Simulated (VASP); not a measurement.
# CdAu (P-6m2) in VASP: notebook

The runs below take CdAu through single point, with PBEsol.

All numbers are computed with VASP 6.6.1; they aren't measurements. Logs are shortened: lines on timing, memory, paths and dates and some standing lists are left out, and cuts for length are marked.

**1. The cell of the first run**

The structure is hexagonal, space group P-6m2 (No. 187). Conventional cell: a = 2.877 Å, b = 2.877 Å, c = 4.970 Å, α = 90.00°, β = 90.00°, γ = 120.00°. Within 3.8 Å of Cd (site symmetry -6m2) lie 6 Cd at 2.88 Å and 6 Au at 2.99 Å. Within 3.8 Å of Au (site symmetry -6m2) lie 6 Au at 2.88 Å and 6 Cd at 2.99 Å.

**2. Single point, PBEsol**

INCAR

```
PREC = Accurate
ENCUT = 520
EDIFF = 1E-6
ISMEAR = 0
SIGMA = 0.15
LREAL = False
LASPH = True
NELM = 100
ALGO = Fast
ISIF = 2
LWAVE = False
LCHARG = False
GGA = PS
NBANDS = 18
```

KPOINTS

```
regular mesh
0
Gamma
  18 18 10
```

POSCAR

```
CdAu
1.0
    2.8774000000      0.0000000000      0.0000000000
   -1.4387000000      2.4919014968      0.0000000000
    0.0000000000      0.0000000000      4.9697000000
Cd Au
1 1
Direct
    0.0000000000      0.0000000000      0.0000000000
    0.3333333333      0.6666666667      0.5000000000
```

Potentials or basis: VASP PAW PBE potentials, release 64 (Cd, Au).

Launch:

```console
> cat potpaw_PBE.64/Cd/POTCAR potpaw_PBE.64/Au/POTCAR > POTCAR
> mpirun -np 1 vasp_std > vasp.out
```

OUTCAR:

```text
PREC = Accurate
   ENCUT = 520
   EDIFF = 1E-6
   ISMEAR = 0
   LREAL = False
   LASPH = True
   NELM = 100
   ISIF = 2
   GGA = PS

 ion  position               nearest neighbor table
   1  0.000  0.000  0.000-   2 2.99   2 2.99   2 2.99   2 2.99   2 2.99   2 2.99
   2  0.333  0.667  0.500-   1 2.99   1 2.99   1 2.99   1 2.99   1 2.99   1 2.99

  LATTYP: Found a hexagonal cell.
 ALAT       =     2.8774000000
 C/A-ratio  =     1.7271495100

  Lattice vectors:

 A1 = (   2.8774000000,   0.0000000000,   0.0000000000)
 A2 = (  -1.4387000000,   2.4919014968,   0.0000000000)
 A3 = (   0.0000000000,   0.0000000000,   4.9697000000)

Analysis of symmetry for initial positions (statically):
=====================================================================
 Subroutine PRICEL returns:
 Original cell was already a primitive cell.

 Routine SETGRP: Setting up the symmetry group for a
 hexagonal supercell.

 Subroutine GETGRP returns: Found 12 space group operations
 (whereof 12 operations were pure point group operations)
 out of a pool of 24 trial point group operations.

The static configuration has the point symmetry D_3h.

Analysis of symmetry for dynamics (positions and initial velocities):
=====================================================================
 Subroutine PRICEL returns:
 Original cell was already a primitive cell.

 Routine SETGRP: Setting up the symmetry group for a
 hexagonal supercell.

 Subroutine GETGRP returns: Found 12 space group operations
 (whereof 12 operations were pure point group operations)
 out of a pool of 24 trial point group operations.

The dynamic configuration has the point symmetry D_3h.

 Subroutine INISYM returns: Found 12 space group operations
 (whereof 12 operations are pure point group operations),
 and found     1 'primitive' translations

----------------------------------------------------------------------------------------

                                     Primitive cell

  volume of cell :      35.6337

  direct lattice vectors                    reciprocal lattice vectors
     2.877400000  0.000000000  0.000000000     0.347535970  0.200649986  0.000000000
    -1.438700000  2.491901497  0.000000000     0.000000000  0.401299972  0.000000000
     0.000000000  0.000000000  4.969700000     0.000000000  0.000000000  0.201219390

  length of vectors
     2.877400000  2.877400000  4.969700000     0.401299972  0.401299972  0.201219390

  position of ions in fractional coordinates (direct lattice)
     0.000000000  0.000000000  0.000000000
     0.333333333  0.666666667  0.500000000

  ion indices of the primitive-cell ions
   primitive index   ion index
                 1           1
                 2           2

----------------------------------------------------------------------------------------

 KPOINTS: regular mesh

Automatic generation of k-mesh.
 Grid dimensions read from file:
 generate k-points for:   18   18   10

 Generating k-lattice:

  Cartesian coordinates                     Fractional coordinates (reciprocal lattice)
     0.019307554  0.011147221  0.000000000     0.055555556  0.000000000  0.000000000
     0.000000000  0.022294443  0.000000000     0.000000000  0.055555556  0.000000000
     0.000000000  0.000000000  0.020121939     0.000000000  0.000000000  0.100000000

  Length of vectors
     0.022294443  0.022294443  0.020121939

  Shift w.r.t. Gamma in fractional coordinates (k-lattice)
     0.000000000  0.000000000  0.000000000

 Subroutine IBZKPT returns following result:
 ===========================================

 Found    222 irreducible k-points:

 Following reciprocal coordinates:
            Coordinates               Weight
  0.000000  0.000000  0.000000      1.000000
  0.055556 -0.000000  0.000000      6.000000
  0.111111 -0.000000  0.000000      6.000000
  0.166667 -0.000000  0.000000      6.000000
  0.222222 -0.000000  0.000000      6.000000
  0.277778 -0.000000  0.000000      6.000000
[... 16 lines left out ...]
  0.333333  0.111111  0.000000     12.000000
  0.388889  0.111111  0.000000     12.000000
 [... further k-points ...]
   k-points           NKPTS =    222   k-points in BZ     NKDIM =    222   number of bands    NBANDS=     18
   number of dos      NEDOS =    301   number of ions     NIONS =      2
   total plane-waves  NPLWV =  23040
   dimension x,y,z NGX =    24 NGY =   24 NGZ =   40
   dimension x,y,z NGXF=    48 NGYF=   48 NGZF=   80
   ions per type =               1   1
   NGX,Y,Z   is equivalent  to a cutoff of  13.87, 13.87, 13.38 a.u.
   NGXF,Y,Z  is equivalent  to a cutoff of  27.73, 27.73, 26.76 a.u.
 SYSTEM =  unknown system
   PREC   = accura    normal or accurate (medium, high low for compatibility)
   ISTART =      0    job   : 0-new  1-cont  2-samecut
   ICHARG =      2    charge: 1-file 2-atom 10-const
   ISPIN  =      1    spin polarized calculation?
   LNONCOLLINEAR =      F non collinear calculations
   LSORBIT =      F    spin-orbit coupling
   LASPH  =      T    aspherical Exc in radial PAW
   ENCUT  =  520.0 eV  38.22 Ry    6.18 a.u.   5.35  5.35  9.24*2*pi/ulx,y,z
   NELM   =    100;   NELMIN=  2; NELMDL= -5     # of ELM steps
   EDIFF  = 0.1E-05   stopping-criterion for ELM
   LREAL  =      F    real-space projection
   EDIFFG = 0.1E-04   stopping-criterion for IOM
   NSW    =      0    number of steps for IOM
   IBRION =     -1    ionic relax: 0-MD 1-quasi-New 2-CG
   NFREE  =      0    steps in history (QN), initial steepest desc. (CG)
   ISIF   =      2    stress and relaxation
   ISYM   =      2    0-nonsym 1-usesym 2-fastsym
   POTIM  = 0.5000    time-step for ionic-motion
   TEBEG  =    0.0;   TEEND  =   0.0 temperature during run
   PSTRESS=    0.0 pullay stress
   NELECT =      23.0000    total number of electrons
   NUPDOWN=      -1.0000    fix difference up-down
   EMIN   =  10.00;   EMAX   =-10.00  energy-range for DOS
   EFERMI =   0.00;   METHOD = LEGACY
   ISMEAR =     0;   SIGMA  =   0.15  broadening in eV -4-tet -1-fermi 0-gaus
   EFERMI_NEDOS =   21; number of points for ismear=-14 and -15
   IALGO  =     68    algorithm
   IMIX   =      4    mixing-type and parameters
     AMIX     =   0.40;   BMIX     =  1.00
     AMIX_MAG =   1.60;   BMIX_MAG =  1.00
  volume/ion in A,a.u.               =      17.82       120.23
  Fermi-wavevector in a.u.,A,eV,Ry     =   1.414806  2.673596 27.234471  2.001677
  Thomas-Fermi vector in A             =   2.536310
   LORBIT       =      0    0 simple, 1 ext, 2 COOP (PROOUT), +10 PAW based schemes
   GGA     = PS    functional components
   LHFCALC =     F    Hartree Fock is set to
   AEXX    =    0.0000 exact exchange contribution
   IVDW    =     0    specifies the selected vdW correction
   LEPSILON=     F    determine dielectric tensor
   LRPA    =     F    only Hartree local field effects (RPA)
 non-spin polarized calculation
 RMM-DIIS sequential band-by-band and
 Gauss-broadening in eV      SIGMA  =   0.15
  energy-cutoff  :      520.00
  volume of cell :       35.63
 maximum number of plane-waves:       991
 NGX is ok and might be reduce to    24
   NGX = 11   NGY = 11   NGZ = 19

 number of electron      23.0000001 magnetization

 Free energy of the ion-electron system (eV)
  ---------------------------------------------------
  ext. energy  EPLUGINS =         0.00000000
  ---------------------------------------------------
  free energy    TOTEN  =        -5.27483762 eV

  energy without entropy =       -5.26891341  energy(sigma->0) =       -5.27187551

 E-fermi :   6.5464     XC(G=0): -12.4503

 val. band max:        6.5000801881   @ k =   0.1111   0.1111   0.0000
 cond. band min:       6.5512457345   @ k =   0.5000   0.0000   0.1000
 fundamental gap:      0.0511655464
 Fermi energy:         6.5463994984

 k-point     1 :       0.0000    0.0000    0.0000
  band No.  band energies     occupation
      1      -3.6766      2.00000
      2      -3.4161      2.00000
      3      -2.8906      2.00000
      4      -2.8906      2.00000
      5      -2.0617      2.00000
      6      -2.0617      2.00000
[... 10 lines left out ...]
     17      23.1943      0.00000
     18      23.1943      0.00000

 k-point     2 :       0.0556   -0.0000    0.0000
  band No.  band energies     occupation
      1      -3.6084      2.00000
      2      -3.3578      2.00000
      3      -2.9076      2.00000
      4      -2.8557      2.00000
      5      -2.1032      2.00000
      6      -2.0697      2.00000
[... 10 lines left out ...]
     17      22.5012      0.00000
     18      23.5160      0.00000

 k-point     3 :       0.1111   -0.0000    0.0000
  band No.  band energies     occupation
      1      -3.4587      2.00000
      2      -3.1673      2.00000
      3      -2.9256      2.00000
      4      -2.7539      2.00000
      5      -2.2197      2.00000
      6      -2.0928      2.00000
[... 10 lines left out ...]
     17      21.6745      0.00000
     18      23.9876      0.00000

 k-point     4 :       0.1667   -0.0000    0.0000
  band No.  band energies     occupation
      1      -3.3544      2.00000
      2      -3.0349      2.00000
      3      -2.6463      2.00000
      4      -2.5946      2.00000
      5      -2.3893      2.00000
      6      -2.1280      2.00000
[... 375 lines left out ...]
      4      -2.3325      2.00000
      5      -2.1201      2.00000
      6      -0.2025      2.00000
[... 10 lines left out ...]
     17      18.1949      0.00000
     18      20.7998      0.00000

 k-point    23 :       0.3333    0.1111    0.0000
  band No.  band energies     occupation
      1      -3.5666      2.00000
      2      -3.0582      2.00000
      3      -2.5009      2.00000
      4      -2.3772      2.00000
      5      -1.9674      2.00000
      6       0.1703      2.00000
[... 10 lines left out ...]
     17      16.8990      0.00000
     18      20.3473      0.00000

 k-point    24 :       0.3889    0.1111    0.0000
  band No.  band energies     occupation
      1      -3.6303      2.00000
      2      -3.1304      2.00000
      3      -2.4111      2.00000
      4      -2.4060      2.00000
      5      -1.8648      2.00000
      6       0.2094      2.00000
[... 10 lines left out ...]
     17      15.8230      0.00000
     18      20.0773      0.00000

 [... further k-points ...]

------------------------ aborting loop because EDIFF is reached ----------------------------------------

  FORCE on cell =-STRESS in cart. coord.  units (eV):
  Direction    XX          YY          ZZ          XY          YZ          ZX
  --------------------------------------------------------------------------------------
  -------------------------------------------------------------------------------------
  Total        1.3484580      1.3484580     -0.5175924      0.0000000     -0.0000000      0.0000000
  in kB       60.6298801     60.6298801    -23.2721878      0.0000000     -0.0000000      0.0000000
  external PRESSURE =      32.6625242 kB  Pullay stress =       0.0000000 kB

 VOLUME and BASIS-vectors are now :
 -----------------------------------------------------------------------------
  energy-cutoff  :      520.00
  volume of cell :       35.63
      direct lattice vectors                 reciprocal lattice vectors
     2.877400000  0.000000000  0.000000000     0.347535970  0.200649986  0.000000000
    -1.438700000  2.491901497  0.000000000     0.000000000  0.401299972  0.000000000
     0.000000000  0.000000000  4.969700000     0.000000000  0.000000000  0.201219390

 POSITION                                       TOTAL-FORCE (eV/Angst)
 -----------------------------------------------------------------------------------
      0.00000      0.00000      0.00000         0.000000      0.000000      0.000000
     -0.00000      1.66127      2.48485        -0.000000      0.000000      0.000000
 -----------------------------------------------------------------------------------
    total drift:                                0.000000     -0.000000     -0.000000

  FREE ENERGIE OF THE ION-ELECTRON SYSTEM (eV)
  ---------------------------------------------------
  free  energy   TOTEN  =        -5.2748376151 eV

  energy  without entropy=       -5.2689134071  energy(sigma->0) =       -5.27187551
```

Wall time 41 s (1 thread of Intel Xeon 6975P-C (Granite Rapids), shared host); peak memory 0.27 GiB.

What came out:

```yaml
Free_energy: -5.2748 eV
Pressure: 3.3 GPa
Band_gap_on_the_k_mesh: zero (an odd number of electrons rules out a gap without spin polarisation)
```

Levels at points of the mesh, in eV from the Fermi level:
| k point | band 9 | band 10 | band 11 | band 12 | band 13 | band 14 | band 15 | band 16 |
| --- | --- | --- | --- | --- | --- | --- | --- | --- |
| (0.00, 0.00, 0.00) | -4.70 | -3.24 | -3.24 | -2.51 | 0.18 | 14.38 | 14.62 | 16.42 |
| (0.50, 0.00, 0.00) | -3.59 | -2.13 | -1.87 | 0.09 | 4.13 | 4.85 | 5.80 | 8.69 |
| (0.00, 0.00, 0.50) | -4.65 | -4.65 | -3.26 | -3.26 | 7.26 | 8.21 | 14.50 | 15.09 |
| (0.50, 0.00, 0.50) | -3.79 | -2.13 | -1.64 | -0.48 | 1.84 | 2.48 | 10.92 | 11.44 |

Caveat: the cell stands under pressure; the PAW data sets were made with another functional, which shifts forces and pressure a little; spin-orbit coupling is left out, which moves the levels of the heavy elements.

[end of part 1 of 2]
